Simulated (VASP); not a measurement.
# NiO (R3m) in VASP: a series of runs, part 2 of 3

VASP 6.6.1. The steps go on from the part before.

### 4 Xc static, PW91, collinear spin, ferromagnetic start

File POSCAR.step1:

```
NiO
1.0
    0.0000000000      2.1065554761      2.1065554761
    2.1065554761      0.0000000000      2.1065554761
    2.1065554761      2.1065554761      0.0000000000
Ni O
1 1
Direct
    0.0000000000      0.0000000000      0.0000000000
    0.5000000000      0.5000000000      0.5000000000
```

File POSCAR.step2:

```
NiO
1.0
    0.0000000000      2.0859016414      2.0859016414
    2.0859016414      0.0000000000      2.0859016414
    2.0859016414      2.0859016414      0.0000000000
Ni O
1 1
Direct
    0.0000000000      0.0000000000      0.0000000000
    0.5069196700      0.5069196700      0.5069196700
```

File INCAR:

```
SYSTEM = NiO
PREC = Accurate
ENCUT = 520
EDIFF = 1E-7
ISMEAR = 0
SIGMA = 0.02
LREAL = .FALSE.
LASPH = .TRUE.
GGA_COMPAT = .FALSE.
ALGO = Normal
NELM = 150
ISIF = 2
LWAVE = .FALSE.
LCHARG = .FALSE.
ISPIN = 2
MAGMOM = 1 0
LORBIT = 11
LMAXMIX = 4
GGA = 91
VOSKOWN = 1
NBANDS = 19
KPAR = 2
```

File KPOINTS:

```
k-points
0
Gamma
  12 12 12
```

Potentials or basis: VASP PAW PBE potentials, release 64 (Ni, O).

Started as:

```bash
$ cat potpaw_PBE.64/Ni/POTCAR potpaw_PBE.64/O/POTCAR > POTCAR
$ cp POSCAR.step1 POSCAR
$ mpirun -np 2 vasp_std > vasp.out
$ rm WAVECAR CHG
$ cp POSCAR.step2 POSCAR
$ mpirun -np 2 vasp_std > vasp.out
```

OUTCAR:

```text
SYSTEM = NiO
   PREC = Accurate
   ENCUT = 520
   EDIFF = 1E-7
   ISMEAR = 0
   LREAL = .FALSE.
   LASPH = .TRUE.
   NELM = 150
   ISIF = 2
   ISPIN = 2
   LORBIT = 11
   GGA = 91

 ion  position               nearest neighbor table
   1  0.000  0.000  0.000-   2 2.06   2 2.06   2 2.06   2 2.12   2 2.12   2 2.12
   2  0.507  0.507  0.507-   1 2.06   1 2.06   1 2.06   1 2.12   1 2.12   1 2.12

  LATTYP: Found a face centered cubic cell.
 ALAT       =     4.1718032828

  Lattice vectors:

 A1 = (   0.0000000000,   2.0859016414,   2.0859016414)
 A2 = (   2.0859016414,   0.0000000000,   2.0859016414)
 A3 = (   2.0859016414,   2.0859016414,   0.0000000000)

Analysis of symmetry for initial positions (statically):
=====================================================================
 Subroutine PRICEL returns:
 Original cell was already a primitive cell.

 Routine SETGRP: Setting up the symmetry group for a
 face centered cubic supercell.

 Subroutine GETGRP returns: Found  6 space group operations
 (whereof  6 operations were pure point group operations)
 out of a pool of 48 trial point group operations.

The static configuration has the point symmetry C_3v.

Analysis of symmetry for dynamics (positions and initial velocities):
=====================================================================
 Subroutine PRICEL returns:
 Original cell was already a primitive cell.

 Routine SETGRP: Setting up the symmetry group for a
 face centered cubic supercell.

 Subroutine GETGRP returns: Found  6 space group operations
 (whereof  6 operations were pure point group operations)
 out of a pool of 48 trial point group operations.

The dynamic configuration has the point symmetry C_3v.

Analysis of structural, dynamic, and magnetic symmetry:
=====================================================================
 Subroutine PRICEL returns:
 Original cell was already a primitive cell.

 Routine SETGRP: Setting up the symmetry group for a
 face centered cubic supercell.

 Subroutine GETGRP returns: Found  6 space group operations
 (whereof  6 operations were pure point group operations)
 out of a pool of 48 trial point group operations.

The overall configuration has the point symmetry C_3v.

 Subroutine INISYM returns: Found  6 space group operations
 (whereof  6 operations are pure point group operations),
 and found     1 'primitive' translations

----------------------------------------------------------------------------------------

                                     Primitive cell

  volume of cell :      18.1515

  direct lattice vectors                    reciprocal lattice vectors
     0.000000000  2.085901641  2.085901641    -0.239704495  0.239704495  0.239704495
     2.085901641  0.000000000  2.085901641     0.239704495 -0.239704495  0.239704495
     2.085901641  2.085901641  0.000000000     0.239704495  0.239704495 -0.239704495

  length of vectors
     2.949910391  2.949910391  2.949910391     0.415180364  0.415180364  0.415180364

  position of ions in fractional coordinates (direct lattice)
     0.000000000  0.000000000  0.000000000
     0.506919670  0.506919670  0.506919670

  ion indices of the primitive-cell ions
   primitive index   ion index
                 1           1
                 2           2

----------------------------------------------------------------------------------------

 KPOINTS: k-points

Automatic generation of k-mesh.
 Grid dimensions read from file:
 generate k-points for:   12   12   12

 Generating k-lattice:

[... 58 lines left out ...]
   LASPH  =      T    aspherical Exc in radial PAW
   ENCUT  =  520.0 eV  38.22 Ry    6.18 a.u.   5.48  5.48  5.48*2*pi/ulx,y,z
   NELM   =    150;   NELMIN=  2; NELMDL= -5     # of ELM steps
   EDIFF  = 0.1E-06   stopping-criterion for ELM
   LREAL  =      F    real-space projection
   EDIFFG = 0.1E-05   stopping-criterion for IOM
   NSW    =      0    number of steps for IOM
   IBRION =     -1    ionic relax: 0-MD 1-quasi-New 2-CG
   NFREE  =      0    steps in history (QN), initial steepest desc. (CG)
   ISIF   =      2    stress and relaxation
   ISYM   =      2    0-nonsym 1-usesym 2-fastsym
   POTIM  = 0.5000    time-step for ionic-motion
   TEBEG  =    0.0;   TEEND  =   0.0 temperature during run

   SCALEE = 1.0000    scale energy and forces
   PSTRESS=    0.0 pullay stress
   NELECT =      16.0000    total number of electrons
   NUPDOWN=      -1.0000    fix difference up-down
   EMIN   =  10.00;   EMAX   =-10.00  energy-range for DOS
   EFERMI =   0.00;   METHOD = LEGACY
   ISMEAR =     0;   SIGMA  =   0.02  broadening in eV -4-tet -1-fermi 0-gaus
   EFERMI_NEDOS =   21; number of points for ismear=-14 and -15
   IALGO  =     38    algorithm
   IMIX   =      4    mixing-type and parameters
     AMIX     =   0.40;   BMIX     =  1.00
     AMIX_MAG =   1.60;   BMIX_MAG =  1.00
  volume/ion in A,a.u.               =       9.08        61.25
  Fermi-wavevector in a.u.,A,eV,Ry     =   1.569680  2.966264 33.523312  2.463894
  Thomas-Fermi vector in A             =   2.671526
   LORBIT       =     11    0 simple, 1 ext, 2 COOP (PROOUT), +10 PAW based schemes
   GGA     = 91    functional components
   LHFCALC =     F    Hartree Fock is set to
   AEXX    =    0.0000 exact exchange contribution
   IVDW    =     0    specifies the selected vdW correction
   LEPSILON=     F    determine dielectric tensor
   LRPA    =     F    only Hartree local field effects (RPA)

   CSHIFT  =0.1000    complex shift for real part using Kramers Kronig

   OMEGAMAX=  -1.0    maximum frequency
 spin polarized calculation
 Gauss-broadening in eV      SIGMA  =   0.02
  energy-cutoff  :      520.00
  volume of cell :       18.15
 maximum number of plane-waves:       531
 NGX is ok and might be reduce to    24
   NGX = 11   NGY = 11   NGZ = 11

 number of electron      16.0000000 magnetization       1.5701142

 Free energy of the ion-electron system (eV)
  ---------------------------------------------------
  ext. energy  EPLUGINS =         0.00000000
  ---------------------------------------------------
  free energy    TOTEN  =       -11.51667476 eV

  energy without entropy =      -11.51654791  energy(sigma->0) =      -11.51661133

 E-fermi :   7.9334     XC(G=0): -12.7464

 val. band max:        7.9211727524   @ k =  -0.3333   0.5000   0.1667
 cond. band min:       7.9436697410   @ k =  -0.2500   0.5000   0.2500
 fundamental gap:      0.0224969886
 Fermi energy:         7.9333649691

 spin component 1

 k-point     1 :       0.0000    0.0000    0.0000
  band No.  band energies     occupation
      1     -12.5380      1.00000
      2       4.6204      1.00000
      3       4.6204      1.00000
      4       4.6944      1.00000
      5       5.1322      1.00000
      6       5.1322      1.00000
[... 517 lines left out ...]
     18      37.6032      0.00000
     19      38.8218      0.00000

 [... further k-points ...]

 spin component 2

 k-point     1 :       0.0000    0.0000    0.0000
  band No.  band energies     occupation
      1     -12.1448      1.00000
      2       5.1820      1.00000
      3       5.1971      1.00000
      4       5.1971      1.00000
      5       6.0883      1.00000
      6       6.0884      1.00000
[... 517 lines left out ...]
     18      37.8873      0.00000
     19      39.1966      0.00000

 [... further k-points ...]
[... 5 lines left out ...]
  --------------------------------------------------------------------------------------
  -------------------------------------------------------------------------------------
  Total        0.4337231      0.4337231      0.4337231      0.0003285      0.0003285      0.0003285
  in kB       38.2835060     38.2835060     38.2835060      0.0289966      0.0289966      0.0289966
  external PRESSURE =      38.2835060 kB  Pullay stress =       0.0000000 kB

 VOLUME and BASIS-vectors are now :
 -----------------------------------------------------------------------------
  energy-cutoff  :      520.00
  volume of cell :       18.15
      direct lattice vectors                 reciprocal lattice vectors
     0.000000000  2.085901641  2.085901641    -0.239704495  0.239704495  0.239704495
     2.085901641  0.000000000  2.085901641     0.239704495 -0.239704495  0.239704495
     2.085901641  2.085901641  0.000000000     0.239704495  0.239704495 -0.239704495

 POSITION                                       TOTAL-FORCE (eV/Angst)
 -----------------------------------------------------------------------------------
      0.00000      0.00000      0.00000         0.105726      0.105726      0.105726
      2.11477      2.11477      2.11477        -0.105726     -0.105726     -0.105726
 -----------------------------------------------------------------------------------
    total drift:                               -0.000838     -0.000838     -0.000838

  FREE ENERGIE OF THE ION-ELECTRON SYSTEM (eV)
  ---------------------------------------------------
  free  energy   TOTEN  =       -11.5166747594 eV

  energy  without entropy=      -11.5165479055  energy(sigma->0) =      -11.51661133

 total charge

# of ion       s       p       d       tot
------------------------------------------
    1        0.332   0.405   8.279   9.015
    2        1.556   3.416   0.000   4.971
--------------------------------------------------
tot          1.888   3.820   8.279  13.986

 magnetization (x)

# of ion       s       p       d       tot
------------------------------------------
    1        0.011   0.015   1.269   1.294
    2        0.027   0.210   0.000   0.236
--------------------------------------------------
tot          0.037   0.225   1.269   1.530
```

Wall time 1.8 min (2 MPI ranks of Intel Xeon Platinum 8259CL at 2.50GHz (Skylake/Cascade Lake), shared host); peak memory 0.22 GiB.

Results:

| Property | Result |
| --- | --- |
| Free energy | -11.5167 eV |
| Pressure | 3.8 GPa |
| Largest force | 0.183 eV/Å |
| Band gap on the k mesh | none (metal or under the smearing width) |
| Net moment | 1.57 μB per cell |
| Site moments | Ni +1.29; O +0.24 μB |
| Valence electrons inside the program's atomic spheres | Ni 9.02; O 4.97 |

Forces in eV/Å, atoms in the order of the input:
```
Ni   0.106  0.106  0.106
O   -0.106 -0.106 -0.106
```

Caveat: the PAW data sets were made with another functional, which shifts forces and pressure a little; a cell with one magnetic atom can't hold antiferromagnetic order, which such compounds often take; semilocal functionals often make such compounds metallic where correlation or magnetic order opens a gap, which also shifts bond lengths. With open d or f shells a metallic result of PW91 can be an artefact of self-interaction; +U or a hybrid may open a gap.

(Continued in part 3 of 3.)
